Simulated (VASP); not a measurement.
# ThCu2P2 (P-3m1) in VASP: further runs

The runs below take ThCu2P2 through single point, relaxation of shape and atoms at fixed volume, with PBE.

Program: VASP 6.6.1. These are calculated values, not measurements. Logs are shortened: lines on timing, memory, paths and dates and some standing lists are left out, and cuts for length are marked.

## 1. Starting point

The structure is trigonal, space group P-3m1 (No. 164). The conventional cell has a = 4.028 Å, b = 4.028 Å, c = 6.469 Å, α = 90.00°, β = 90.00°, γ = 120.00°. Th (site symmetry -3m) has 6 P at 2.89 Å and 6 Cu at 3.30 Å as nearest neighbours. Cu (site symmetry 3m) is surrounded by 4 P at 2.41 Å. P (site symmetry 3m) is surrounded by 4 Cu at 2.41 Å.

## 2. Single point, PBE

The input, INCAR:

```
SYSTEM = ThCu2P2
  PREC = Accurate
  ENCUT = 520
  EDIFF = 1E-6
  ISMEAR = 0
  SIGMA = 0.05
  LREAL = .FALSE.
  LASPH = .TRUE.
  NELM = 100
  ALGO = Normal
  ISIF = 2
  LWAVE = .FALSE.
  LCHARG = .FALSE.
  GGA = PE
  NBANDS = 30
```

The input, KPOINTS:

```
regular mesh
0
G
  8 8 4
  0 0 0
```

The input, POSCAR:

```
ThCu2P2
1.0
    4.0279998802      0.0000000000      0.0000000000
   -2.0139999401      3.4883502228      0.0000000000
    0.0000000000      0.0000000000      6.4690000347
Th Cu P
1 2 2
Direct
    0.0000000000      0.0000000000      0.0000000000
    0.3333333333      0.6666666667      0.6370000000
    0.6666666667      0.3333333333      0.3630000000
    0.3333333333      0.6666666667      0.2645000000
    0.6666666667      0.3333333333      0.7355000000
```

Potentials or basis: VASP PAW PBE potentials, release 64 (Th, Cu, P).

Started as:

```console
cat potpaw_PBE.64/Th/POTCAR potpaw_PBE.64/Cu/POTCAR potpaw_PBE.64/P/POTCAR > POTCAR
mpirun -np 1 vasp_std > vasp.out
```

OUTCAR:

```text
SYSTEM = ThCu2P2
   PREC = Accurate
   ENCUT = 520
   EDIFF = 1E-6
   ISMEAR = 0
   LREAL = .FALSE.
   LASPH = .TRUE.
   NELM = 100
   ISIF = 2
   GGA = PE

 ion  position               nearest neighbor table
   1  0.000  0.000  0.000-   4 2.89   5 2.89   5 2.89   4 2.89   5 2.89   4 2.89
   2  0.333  0.667  0.637-   4 2.41   5 2.41   5 2.41   5 2.41
   3  0.667  0.333  0.363-   5 2.41   4 2.41   4 2.41   4 2.41
   4  0.333  0.667  0.264-   2 2.41   3 2.41   3 2.41   3 2.41   1 2.89   1 2.89   1 2.89
   5  0.667  0.333  0.736-   3 2.41   2 2.41   2 2.41   2 2.41   1 2.89   1 2.89   1 2.89

  LATTYP: Found a hexagonal cell.
 ALAT       =     4.0279998802
 C/A-ratio  =     1.6060080008

  Lattice vectors:

 A1 = (   4.0279998802,   0.0000000000,   0.0000000000)
 A2 = (  -2.0139999401,   3.4883502228,   0.0000000000)
 A3 = (   0.0000000000,   0.0000000000,   6.4690000347)

Analysis of symmetry for initial positions (statically):
=====================================================================
 Subroutine PRICEL returns:
 Original cell was already a primitive cell.

 Routine SETGRP: Setting up the symmetry group for a
 hexagonal supercell.

 Subroutine GETGRP returns: Found 12 space group operations
 (whereof 12 operations were pure point group operations)
 out of a pool of 24 trial point group operations.

The static configuration has the point symmetry D_3d.

Analysis of symmetry for dynamics (positions and initial velocities):
=====================================================================
 Subroutine PRICEL returns:
 Original cell was already a primitive cell.

 Routine SETGRP: Setting up the symmetry group for a
 hexagonal supercell.

 Subroutine GETGRP returns: Found 12 space group operations
 (whereof 12 operations were pure point group operations)
 out of a pool of 24 trial point group operations.

The dynamic configuration has the point symmetry D_3d.

 Subroutine INISYM returns: Found 12 space group operations
 (whereof 12 operations are pure point group operations),
 and found     1 'primitive' translations

----------------------------------------------------------------------------------------

                                     Primitive cell

  volume of cell :      90.8964

  direct lattice vectors                    reciprocal lattice vectors
     4.027999880  0.000000000  0.000000000     0.248262172  0.143334232  0.000000000
    -2.013999940  3.488350223  0.000000000     0.000000000  0.286668464  0.000000000
     0.000000000  0.000000000  6.469000035     0.000000000  0.000000000  0.154583397

  length of vectors
     4.027999880  4.027999880  6.469000035     0.286668464  0.286668464  0.154583397

  position of ions in fractional coordinates (direct lattice)
     0.000000000  0.000000000  0.000000000
     0.333333333  0.666666667  0.637000000
     0.666666667  0.333333333  0.363000000
     0.333333333  0.666666667  0.264500000
     0.666666667  0.333333333  0.735500000

  ion indices of the primitive-cell ions
   primitive index   ion index
                 1           1
                 2           2
                 3           3
                 4           4
                 5           5

----------------------------------------------------------------------------------------

 KPOINTS: regular mesh

Automatic generation of k-mesh.
 Grid dimensions read from file:
 generate k-points for:    8    8    4

 Generating k-lattice:

  Cartesian coordinates                     Fractional coordinates (reciprocal lattice)
     0.031032772  0.017916779  0.000000000     0.125000000  0.000000000  0.000000000
     0.000000000  0.035833558  0.000000000     0.000000000  0.125000000  0.000000000
     0.000000000  0.000000000  0.038645849     0.000000000  0.000000000  0.250000000

  Length of vectors
     0.035833558  0.035833558  0.038645849

  Shift w.r.t. Gamma in fractional coordinates (k-lattice)
     0.000000000  0.000000000  0.000000000

 Subroutine IBZKPT returns following result:
 ===========================================

 Found     35 irreducible k-points:

 Following reciprocal coordinates:
            Coordinates               Weight
  0.000000  0.000000  0.000000      1.000000
  0.125000  0.000000  0.000000      6.000000
  0.250000  0.000000  0.000000      6.000000
  0.375000  0.000000  0.000000      6.000000
  0.500000  0.000000  0.000000      3.000000
  0.125000  0.125000  0.000000      6.000000
[... 16 lines left out ...]
 -0.125000  0.500000  0.250000     12.000000
  0.250000  0.250000  0.250000     12.000000
 [... further k-points ...]
   k-points           NKPTS =     35   k-points in BZ     NKDIM =     35   number of bands    NBANDS=     30
   number of dos      NEDOS =    301   number of ions     NIONS =      5
   total plane-waves  NPLWV =  43200
   dimension x,y,z NGX =    30 NGY =   30 NGZ =   48
   dimension x,y,z NGXF=    60 NGYF=   60 NGZF=   96
   ions per type =               1   2   2
   NGX,Y,Z   is equivalent  to a cutoff of  12.38, 12.38, 12.34 a.u.
   NGXF,Y,Z  is equivalent  to a cutoff of  24.76, 24.76, 24.67 a.u.
 SYSTEM =  ThCu2P2
   PREC   = accura    normal or accurate (medium, high low for compatibility)
   ISTART =      0    job   : 0-new  1-cont  2-samecut
   ICHARG =      2    charge: 1-file 2-atom 10-const
   ISPIN  =      1    spin polarized calculation?
   LNONCOLLINEAR =      F non collinear calculations
   LSORBIT =      F    spin-orbit coupling
   LASPH  =      T    aspherical Exc in radial PAW
   ENCUT  =  520.0 eV  38.22 Ry    6.18 a.u.   7.49  7.49 12.03*2*pi/ulx,y,z
   NELM   =    100;   NELMIN=  2; NELMDL= -5     # of ELM steps
   EDIFF  = 0.1E-05   stopping-criterion for ELM
   LREAL  =      F    real-space projection
   EDIFFG = 0.1E-04   stopping-criterion for IOM
   NSW    =      0    number of steps for IOM
   IBRION =     -1    ionic relax: 0-MD 1-quasi-New 2-CG
   NFREE  =      0    steps in history (QN), initial steepest desc. (CG)
   ISIF   =      2    stress and relaxation
   ISYM   =      2    0-nonsym 1-usesym 2-fastsym
   POTIM  = 0.5000    time-step for ionic-motion
   TEBEG  =    0.0;   TEEND  =   0.0 temperature during run
   PSTRESS=    0.0 pullay stress
   NELECT =      44.0000    total number of electrons
   NUPDOWN=      -1.0000    fix difference up-down
   EMIN   =  10.00;   EMAX   =-10.00  energy-range for DOS
   EFERMI =   0.00;   METHOD = LEGACY
   ISMEAR =     0;   SIGMA  =   0.05  broadening in eV -4-tet -1-fermi 0-gaus
   EFERMI_NEDOS =   21; number of points for ismear=-14 and -15
   IALGO  =     38    algorithm
   IMIX   =      4    mixing-type and parameters
     AMIX     =   0.40;   BMIX     =  1.00
     AMIX_MAG =   1.60;   BMIX_MAG =  1.00
  volume/ion in A,a.u.               =      18.18       122.68
  Fermi-wavevector in a.u.,A,eV,Ry     =   1.285415  2.429083 22.480807  1.652293
  Thomas-Fermi vector in A             =   2.417551
   LORBIT       =      0    0 simple, 1 ext, 2 COOP (PROOUT), +10 PAW based schemes
   GGA     = PE    functional components
   LHFCALC =     F    Hartree Fock is set to
   AEXX    =    0.0000 exact exchange contribution
   IVDW    =     0    specifies the selected vdW correction
   LEPSILON=     F    determine dielectric tensor
   LRPA    =     F    only Hartree local field effects (RPA)
 non-spin polarized calculation
 Gauss-broadening in eV      SIGMA  =   0.05
  energy-cutoff  :      520.00
  volume of cell :       90.90
 maximum number of plane-waves:      2472
 NGX is ok and might be reduce to    30
   NGX = 15   NGY = 15   NGZ = 25

 number of electron      44.0000037 magnetization

 Free energy of the ion-electron system (eV)
  ---------------------------------------------------
  ext. energy  EPLUGINS =         0.00000000
  ---------------------------------------------------
  free energy    TOTEN  =       -29.59602999 eV

  energy without entropy =      -29.59601008  energy(sigma->0) =      -29.59602003

 E-fermi :   7.4433     XC(G=0): -11.0538

 val. band max:        7.3549747324   @ k =   0.0000   0.0000   0.0000
 cond. band min:       7.5365652182   @ k =   0.5000   0.0000   0.5000
 fundamental gap:      0.1815904858
 Fermi energy:         7.4432854042

 k-point     1 :       0.0000    0.0000    0.0000
  band No.  band energies     occupation
      1     -32.0012      2.00000
      2     -10.4569      2.00000
      3      -9.7260      2.00000
      4      -9.7260      2.00000
      5      -4.5219      2.00000
      6      -2.3428      2.00000
[... 22 lines left out ...]
     29       9.8549      0.00000
     30      10.0809      0.00000

 k-point     2 :       0.1250    0.0000    0.0000
  band No.  band energies     occupation
      1     -31.9955      2.00000
      2     -10.4153      2.00000
      3      -9.8871      2.00000
      4      -9.7556      2.00000
      5      -4.3050      2.00000
      6      -2.4312      2.00000
[... 22 lines left out ...]
     29       9.9220      0.00000
     30      10.3932      0.00000

 k-point     3 :       0.2500    0.0000    0.0000
  band No.  band energies     occupation
      1     -31.9819      2.00000
      2     -10.3194      2.00000
      3     -10.2294      2.00000
      4      -9.8259      2.00000
      5      -3.7857      2.00000
      6      -2.6362      2.00000
[... 22 lines left out ...]
     29      10.1502      0.00000
     30      10.4833      0.00000

 k-point     4 :       0.3750    0.0000    0.0000
  band No.  band energies     occupation
      1     -31.9683      2.00000
      2     -10.5528      2.00000
      3     -10.1966      2.00000
      4      -9.8945      2.00000
      5      -3.2941      2.00000
      6      -2.7605      2.00000
[... 22 lines left out ...]
     29      10.2946      0.00000
     30      10.5553      0.00000

 k-point     5 :       0.5000    0.0000    0.0000
  band No.  band energies     occupation
      1     -31.9626      2.00000
      2     -10.6715      2.00000
      3     -10.1501      2.00000
      4      -9.9225      2.00000
      5      -3.1938      2.00000
      6      -2.6706      2.00000
[... 22 lines left out ...]
     29      10.3576      0.00000
     30      10.5861      0.00000
[... 526 lines left out ...]
     29      10.2116      0.00000
     30      10.7727      0.00000

 k-point    22 :       0.3750    0.1250    0.2500
  band No.  band energies     occupation
      1     -31.9626      2.00000
      2     -10.5987      2.00000
      3     -10.1553      2.00000
      4     -10.0090      2.00000
      5      -3.1961      2.00000
      6      -2.6577      2.00000
[... 22 lines left out ...]
     29      10.2762      0.00000
     30      10.8134      0.00000

 k-point    23 :      -0.1250    0.5000    0.2500
  band No.  band energies     occupation
      1     -31.9626      2.00000
      2     -10.5982      2.00000
      3     -10.1558      2.00000
      4     -10.0089      2.00000
      5      -3.3313      2.00000
      6      -2.4493      2.00000
[... 22 lines left out ...]
     29      10.2987      0.00000
     30      10.8338      0.00000

 k-point    24 :       0.2500    0.2500    0.2500
  band No.  band energies     occupation
      1     -31.9626      2.00000
      2     -10.4969      2.00000
      3     -10.1753      2.00000
      4     -10.1099      2.00000
      5      -3.1338      2.00000
      6      -2.6775      2.00000
[... 22 lines left out ...]
     29      10.2346      0.00000
     30      10.9681      0.00000

 [... further k-points ...]

------------------------ aborting loop because EDIFF is reached ----------------------------------------

  FORCE on cell =-STRESS in cart. coord.  units (eV):
  Direction    XX          YY          ZZ          XY          YZ          ZX
  --------------------------------------------------------------------------------------
  -------------------------------------------------------------------------------------
  Total        0.3069016      0.3069016      0.4597723      0.0000000      0.0000000      0.0000000
  in kB        5.4095735      5.4095735      8.1041356      0.0000000      0.0000000      0.0000000
  external PRESSURE =       6.3077608 kB  Pullay stress =       0.0000000 kB

 VOLUME and BASIS-vectors are now :
 -----------------------------------------------------------------------------
  energy-cutoff  :      520.00
  volume of cell :       90.90
      direct lattice vectors                 reciprocal lattice vectors
     4.027999880  0.000000000  0.000000000     0.248262172  0.143334232  0.000000000
    -2.013999940  3.488350223  0.000000000     0.000000000  0.286668464  0.000000000
     0.000000000  0.000000000  6.469000035     0.000000000  0.000000000  0.154583397

 POSITION                                       TOTAL-FORCE (eV/Angst)
 -----------------------------------------------------------------------------------
      0.00000      0.00000      0.00000         0.000000      0.000000      0.000000
     -0.00000      2.32557      4.12075         0.000000      0.000000      0.006393
      2.01400      1.16278      2.34825        -0.000000     -0.000000     -0.006393
     -0.00000      2.32557      1.71105        -0.000000      0.000000      0.184138
      2.01400      1.16278      4.75795         0.000000      0.000000     -0.184138
 -----------------------------------------------------------------------------------
    total drift:                               -0.000000      0.000000     -0.000000

  FREE ENERGIE OF THE ION-ELECTRON SYSTEM (eV)
  ---------------------------------------------------
  free  energy   TOTEN  =       -29.5960299929 eV

  energy  without entropy=      -29.5960100768  energy(sigma->0) =      -29.59602003
```

Run time: 3.5 min. Hardware: 1 thread of AMD EPYC 7R43 (Zen 3), shared host; peak memory 0.23 GiB.

Results:

```yaml
Free_energy: -29.5960 eV
Pressure: 0.6 GPa
Largest_force: 0.184 eV/Å
Band_gap_on_the_k_mesh: 0.18 eV, indirect (least direct gap 0.60 eV)
```

Forces in eV/Å, atoms in the order of the input:
```
Th   0.000  0.000  0.000
Cu   0.000  0.000  0.006
Cu   0.000  0.000 -0.006
P    0.000  0.000  0.184
P    0.000  0.000 -0.184
```

Levels at points of the mesh, in eV from the valence-band top:
```csv
k point,band 20,band 21,band 22,band 23,band 24,band 25
"(0.00, 0.00, 0.00)",-0.66,0.00,0.00,1.16,1.64,1.64
"(0.50, 0.00, 0.00)",-1.86,-1.81,-1.23,1.02,1.93,2.06
"(0.00, 0.00, 0.50)",-1.14,-0.51,-0.51,1.02,1.45,1.66
"(0.50, 0.00, 0.50)",-2.36,-0.72,-0.42,0.18,1.70,2.08
```

Caveat: spin-orbit coupling is left out, which moves the levels of the heavy elements. A k mesh can miss the band edges.

[end of part 1 of 2]
